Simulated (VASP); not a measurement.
# ScIn3 in VASP: a series of runs

ScIn3 is run at these levels: PBEsol+D3(BJ); tasks: single point.

All numbers are computed with VASP 6.6.1; they aren't measurements. Logs are shortened: lines on timing, memory, paths and dates and some standing lists are left out, and cuts for length are marked.

### 1 The cell of the first run

The structure is cubic, space group Pm-3m (No. 221). The conventional cell has a = 4.460 Å, b = 4.460 Å, c = 4.460 Å, α = 90.00°, β = 90.00°, γ = 90.00°. Sc (site symmetry m-3m) has 12 In at 3.15 Å within 4.1 Å. In (site symmetry 4/mmm) has 4 Sc at 3.15 Å and 8 In at 3.15 Å within 4.1 Å.

### 2 Single point, PBEsol+D3(BJ)

Input file INCAR:

```
SYSTEM = ScIn3
PREC     = Accurate       ! precision mode
ENCUT    = 520            ! plane-wave cutoff, eV
EDIFF    = 1E-6           ! SCF threshold, eV
ISMEAR   = 1              ! smearing method
SIGMA    = 0.1            ! smearing width, eV
LREAL    = .False.        ! projectors in reciprocal space
LASPH    = .True.         ! aspherical terms in the spheres
NELM     = 100            ! most SCF steps
ALGO     = Normal         ! electronic algorithm
ISIF     = 2              ! what is computed and relaxed
LWAVE    = .False.        ! write WAVECAR
LCHARG   = .False.        ! write CHGCAR
GGA      = PS             ! functional
IVDW     = 12             ! dispersion correction
NBANDS   = 33             ! bands
```

Input file KPOINTS:

```
regular mesh
0
Gamma
  6 6 6
  0 0 0
```

Input file POSCAR:

```
ScIn3
1.0
    4.4600000000      0.0000000000      0.0000000000
    0.0000000000      4.4600000000      0.0000000000
    0.0000000000      0.0000000000      4.4600000000
Sc In
1 3
Direct
    0.0000000000      0.0000000000      0.0000000000
    0.0000000000      0.5000000000      0.5000000000
    0.5000000000      0.0000000000      0.5000000000
    0.5000000000      0.5000000000      0.0000000000
```

Potentials or basis: VASP PAW PBE potentials, release 64 (Sc_sv, In_d).

On the command line:

```
$ cat potpaw_PBE.64/Sc_sv/POTCAR potpaw_PBE.64/In_d/POTCAR > POTCAR
$ mpirun -np 1 vasp_std > vasp.out
```

OUTCAR:

```text
SYSTEM = ScIn3
   PREC = Accurate
   ENCUT = 520
   EDIFF = 1E-6
   ISMEAR = 1
   LREAL = .False.
   LASPH = .True.
   NELM = 100
   ISIF = 2
   GGA = PS
   IVDW = 12
 IVDW          = 12

 ion  position               nearest neighbor table
   1  0.000  0.000  0.000-   2 3.15   3 3.15   4 3.15   2 3.15   3 3.15   2 3.15   4 3.15   2 3.15
                             3 3.15   4 3.15   3 3.15   4 3.15
   2  0.000  0.500  0.500-   1 3.15   3 3.15   4 3.15   1 3.15   4 3.15   1 3.15   3 3.15   1 3.15
                             3 3.15   4 3.15   4 3.15   3 3.15
   3  0.500  0.000  0.500-   1 3.15   2 3.15   4 3.15   1 3.15   4 3.15   2 3.15   4 3.15   4 3.15
                             1 3.15   2 3.15   1 3.15   2 3.15
   4  0.500  0.500  0.000-   1 3.15   2 3.15   3 3.15   2 3.15   3 3.15   1 3.15   3 3.15   3 3.15
                             1 3.15   2 3.15   2 3.15   1 3.15

  LATTYP: Found a simple cubic cell.
 ALAT       =     4.4600000000

  Lattice vectors:

 A1 = (   4.4600000000,   0.0000000000,   0.0000000000)
 A2 = (   0.0000000000,   4.4600000000,   0.0000000000)
 A3 = (   0.0000000000,   0.0000000000,   4.4600000000)

Analysis of symmetry for initial positions (statically):
=====================================================================
 Subroutine PRICEL returns:
 Original cell was already a primitive cell.

 Routine SETGRP: Setting up the symmetry group for a
 simple cubic supercell.

 Subroutine GETGRP returns: Found 48 space group operations
 (whereof 48 operations were pure point group operations)
 out of a pool of 48 trial point group operations.

The static configuration has the point symmetry O_h .

Analysis of symmetry for dynamics (positions and initial velocities):
=====================================================================
 Subroutine PRICEL returns:
 Original cell was already a primitive cell.

 Routine SETGRP: Setting up the symmetry group for a
 simple cubic supercell.

 Subroutine GETGRP returns: Found 48 space group operations
 (whereof 48 operations were pure point group operations)
 out of a pool of 48 trial point group operations.

The dynamic configuration has the point symmetry O_h .

 Subroutine INISYM returns: Found 48 space group operations
 (whereof 48 operations are pure point group operations),
 and found     1 'primitive' translations

----------------------------------------------------------------------------------------

                                     Primitive cell

  volume of cell :      88.7165

  direct lattice vectors                    reciprocal lattice vectors
     4.460000000  0.000000000  0.000000000     0.224215247  0.000000000  0.000000000
     0.000000000  4.460000000  0.000000000     0.000000000  0.224215247  0.000000000
     0.000000000  0.000000000  4.460000000     0.000000000  0.000000000  0.224215247

  length of vectors
     4.460000000  4.460000000  4.460000000     0.224215247  0.224215247  0.224215247

  position of ions in fractional coordinates (direct lattice)
     0.000000000  0.000000000  0.000000000
     0.000000000  0.500000000  0.500000000
     0.500000000  0.000000000  0.500000000
     0.500000000  0.500000000  0.000000000

  ion indices of the primitive-cell ions
   primitive index   ion index
                 1           1
                 2           2
                 3           3
                 4           4

----------------------------------------------------------------------------------------

 KPOINTS: regular mesh

Automatic generation of k-mesh.
 Grid dimensions read from file:
 generate k-points for:    6    6    6

 Generating k-lattice:

  Cartesian coordinates                     Fractional coordinates (reciprocal lattice)
     0.037369208  0.000000000  0.000000000     0.166666667  0.000000000  0.000000000
     0.000000000  0.037369208  0.000000000     0.000000000  0.166666667  0.000000000
     0.000000000  0.000000000  0.037369208     0.000000000  0.000000000  0.166666667

  Length of vectors
     0.037369208  0.037369208  0.037369208

  Shift w.r.t. Gamma in fractional coordinates (k-lattice)
     0.000000000  0.000000000  0.000000000

 Subroutine IBZKPT returns following result:
 ===========================================

 Found     20 irreducible k-points:

 Following reciprocal coordinates:
            Coordinates               Weight
  0.000000  0.000000  0.000000      1.000000
  0.166667  0.000000  0.000000      6.000000
  0.333333  0.000000  0.000000      6.000000
  0.500000  0.000000  0.000000      3.000000
  0.166667  0.166667  0.000000     12.000000
  0.333333  0.166667  0.000000     24.000000
[... 12 lines left out ...]
  0.500000  0.500000  0.333333      6.000000
  0.500000  0.500000  0.500000      1.000000
   k-points           NKPTS =     20   k-points in BZ     NKDIM =     20   number of bands    NBANDS=     33
   number of dos      NEDOS =    301   number of ions     NIONS =      4
   total plane-waves  NPLWV =  46656
   dimension x,y,z NGX =    36 NGY =   36 NGZ =   36
   dimension x,y,z NGXF=    72 NGYF=   72 NGZF=   72
   ions per type =               1   3
   NGX,Y,Z   is equivalent  to a cutoff of  13.42, 13.42, 13.42 a.u.
   NGXF,Y,Z  is equivalent  to a cutoff of  26.84, 26.84, 26.84 a.u.
 SYSTEM =  ScIn3
   PREC   = accura    normal or accurate (medium, high low for compatibility)
   ISTART =      0    job   : 0-new  1-cont  2-samecut
   ICHARG =      2    charge: 1-file 2-atom 10-const
   ISPIN  =      1    spin polarized calculation?
   LNONCOLLINEAR =      F non collinear calculations
   LSORBIT =      F    spin-orbit coupling
   LASPH  =      T    aspherical Exc in radial PAW
   ENCUT  =  520.0 eV  38.22 Ry    6.18 a.u.   8.29  8.29  8.29*2*pi/ulx,y,z
   NELM   =    100;   NELMIN=  2; NELMDL= -5     # of ELM steps
   EDIFF  = 0.1E-05   stopping-criterion for ELM
   LREAL  =      F    real-space projection
   EDIFFG = 0.1E-04   stopping-criterion for IOM
   NSW    =      0    number of steps for IOM
   IBRION =     -1    ionic relax: 0-MD 1-quasi-New 2-CG
   NFREE  =      0    steps in history (QN), initial steepest desc. (CG)
   ISIF   =      2    stress and relaxation
   ISYM   =      2    0-nonsym 1-usesym 2-fastsym
   POTIM  = 0.5000    time-step for ionic-motion
   TEBEG  =    0.0;   TEEND  =   0.0 temperature during run
   PSTRESS=    0.0 pullay stress
   NELECT =      50.0000    total number of electrons
   NUPDOWN=      -1.0000    fix difference up-down
   EMIN   =  10.00;   EMAX   =-10.00  energy-range for DOS
   EFERMI =   0.00;   METHOD = LEGACY
   ISMEAR =     1;   SIGMA  =   0.10  broadening in eV -4-tet -1-fermi 0-gaus
   EFERMI_NEDOS =   21; number of points for ismear=-14 and -15
   IALGO  =     38    algorithm
   IMIX   =      4    mixing-type and parameters
     AMIX     =   0.40;   BMIX     =  1.00
     AMIX_MAG =   1.60;   BMIX_MAG =  1.00
  volume/ion in A,a.u.               =      22.18       149.67
  Fermi-wavevector in a.u.,A,eV,Ry     =   1.352270  2.555419 24.880066  1.828633
  Thomas-Fermi vector in A             =   2.479622
   LORBIT       =      0    0 simple, 1 ext, 2 COOP (PROOUT), +10 PAW based schemes
   GGA     = PS    functional components
   LHFCALC =     F    Hartree Fock is set to
   AEXX    =    0.0000 exact exchange contribution
   IVDW    =    12    specifies the selected vdW correction
   LEPSILON=     F    determine dielectric tensor
   LRPA    =     F    only Hartree local field effects (RPA)
 non-spin polarized calculation
 Methfessel and Paxton  Order N= 1 SIGMA  =   0.10
  energy-cutoff  :      520.00
  volume of cell :       88.72
 maximum number of plane-waves:      2440
 NGX is ok and might be reduce to    36
   NGX = 17   NGY = 17   NGZ = 17

 number of electron      50.0000012 magnetization

 Free energy of the ion-electron system (eV)
  ---------------------------------------------------
  ext. energy  EPLUGINS =         0.00000000
  ---------------------------------------------------
  free energy    TOTEN  =       -17.07331876 eV

  energy without entropy =      -17.07407297  energy(sigma->0) =      -17.07357016

 E-fermi :   8.1968     XC(G=0): -11.0181

 val. band max:        8.1706417648   @ k =   0.3333   0.3333   0.0000
 cond. band min:       8.3966235486   @ k =   0.5000   0.3333   0.1667
 fundamental gap:      0.2259817838
 Fermi energy:         8.1968294659

 k-point     1 :       0.0000    0.0000    0.0000
  band No.  band energies     occupation
      1     -41.4478      2.00000
      2     -20.1900      2.00000
      3     -20.1900      2.00000
      4     -20.1900      2.00000
      5      -6.8052      2.00000
      6      -6.7762      2.00000
[... 25 lines left out ...]
     32      12.6911      0.00000
     33      12.6911      0.00000

 k-point     2 :       0.1667    0.0000    0.0000
  band No.  band energies     occupation
      1     -41.4477      2.00000
      2     -20.1928      2.00000
      3     -20.1901      2.00000
      4     -20.1901      2.00000
      5      -6.7682      2.00000
      6      -6.7665      2.00000
[... 25 lines left out ...]
     32      12.7260      0.00000
     33      12.7262      0.00000

 k-point     3 :       0.3333    0.0000    0.0000
  band No.  band energies     occupation
      1     -41.4475      2.00000
      2     -20.1985      2.00000
      3     -20.1903      2.00000
      4     -20.1903      2.00000
      5      -6.7456      2.00000
      6      -6.6774      2.00000
[... 25 lines left out ...]
     32      11.8997      0.00000
     33      12.0989      0.00000

 k-point     4 :       0.5000    0.0000    0.0000
  band No.  band energies     occupation
      1     -41.4474      2.00000
      2     -20.2014      2.00000
      3     -20.1904      2.00000
      4     -20.1904      2.00000
      5      -6.7343      2.00000
      6      -6.6150      2.00000
[... 25 lines left out ...]
     32      11.3018      0.00000
     33      11.4521      0.00000

 k-point     5 :       0.1667    0.1667    0.0000
  band No.  band energies     occupation
      1     -41.4476      2.00000
      2     -20.1932      2.00000
      3     -20.1924      2.00000
      4     -20.1902      2.00000
      5      -6.7428      2.00000
      6      -6.7371      2.00000
[... 460 lines left out ...]
 k-point    18 :       0.5000    0.3333    0.3333
  band No.  band energies     occupation
      1     -41.4471      2.00000
      2     -20.1984      2.00000
      3     -20.1965      2.00000
      4     -20.1957      2.00000
      5      -6.6420      2.00000
      6      -6.5990      2.00000
[... 25 lines left out ...]
     32      11.5533      0.00000
     33      14.9332      0.00000

 k-point    19 :       0.5000    0.5000    0.3333
  band No.  band energies     occupation
      1     -41.4470      2.00000
      2     -20.1979      2.00000
      3     -20.1979      2.00000
      4     -20.1957      2.00000
      5      -6.6165      2.00000
      6      -6.6158      2.00000
[... 25 lines left out ...]
     32      11.0163      0.00000
     33      16.0517      0.00000

 k-point    20 :       0.5000    0.5000    0.5000
  band No.  band energies     occupation
      1     -41.4470      2.00000
      2     -20.1974      2.00000
      3     -20.1974      2.00000
      4     -20.1974      2.00000
      5      -6.6385      2.00000
      6      -6.6385      2.00000
[... 25 lines left out ...]
     32      11.0017      0.00000
     33      17.8485      0.00000

------------------------ aborting loop because EDIFF is reached ----------------------------------------

 Edisp (eV)   -1.71453

 E8    (eV) :    -1.2362

  FORCE on cell =-STRESS in cart. coord.  units (eV):
  Direction    XX          YY          ZZ          XY          YZ          ZX
  --------------------------------------------------------------------------------------
  -------------------------------------------------------------------------------------
  Total      -1.91175    -1.91175    -1.91175     0.00000     0.00000     0.00000
  in kB     -34.52521   -34.52521   -34.52521     0.00000     0.00000     0.00000
  external pressure =      -34.53 kB  Pullay stress =        0.00 kB

 VOLUME and BASIS-vectors are now :
 -----------------------------------------------------------------------------
  energy-cutoff  :      520.00
  volume of cell :       88.72
      direct lattice vectors                 reciprocal lattice vectors
     4.460000000  0.000000000  0.000000000     0.224215247  0.000000000  0.000000000
     0.000000000  4.460000000  0.000000000     0.000000000  0.224215247  0.000000000
     0.000000000  0.000000000  4.460000000     0.000000000  0.000000000  0.224215247

 POSITION                                       TOTAL-FORCE (eV/Angst)
 -----------------------------------------------------------------------------------
      0.00000      0.00000      0.00000         0.000000      0.000000      0.000000
      0.00000      2.23000      2.23000         0.000000      0.000000      0.000000
      2.23000      0.00000      2.23000         0.000000      0.000000      0.000000
      2.23000      2.23000      0.00000         0.000000      0.000000      0.000000
 -----------------------------------------------------------------------------------
    total drift:                                0.000000      0.000000      0.000000

  FREE ENERGIE OF THE ION-ELECTRON SYSTEM (eV)
  ---------------------------------------------------
  free  energy   TOTEN  =       -18.7878458919 eV

  energy  without entropy=      -18.7886001021  energy(sigma->0) =      -18.78809730
```

Wall time 52 s (1 thread of Intel Xeon Platinum 8488C (Sapphire Rapids), shared host); peak memory 0.23 GiB.

Results:

```
Free energy                : -18.7878 eV
Pressure                   : -3.5 GPa
Band gap on the k mesh     : zero (bands 25 and 26 overlap by 3.40 eV)
Dispersion energy per atom : -0.429 eV
```

Caveat: three body term missing; the cell stands under tension; the PAW data sets were made with another functional, which shifts forces and pressure a little; spin-orbit coupling is left out, which moves the levels of the heavy elements.

(Part 1 of 2 ends here.)
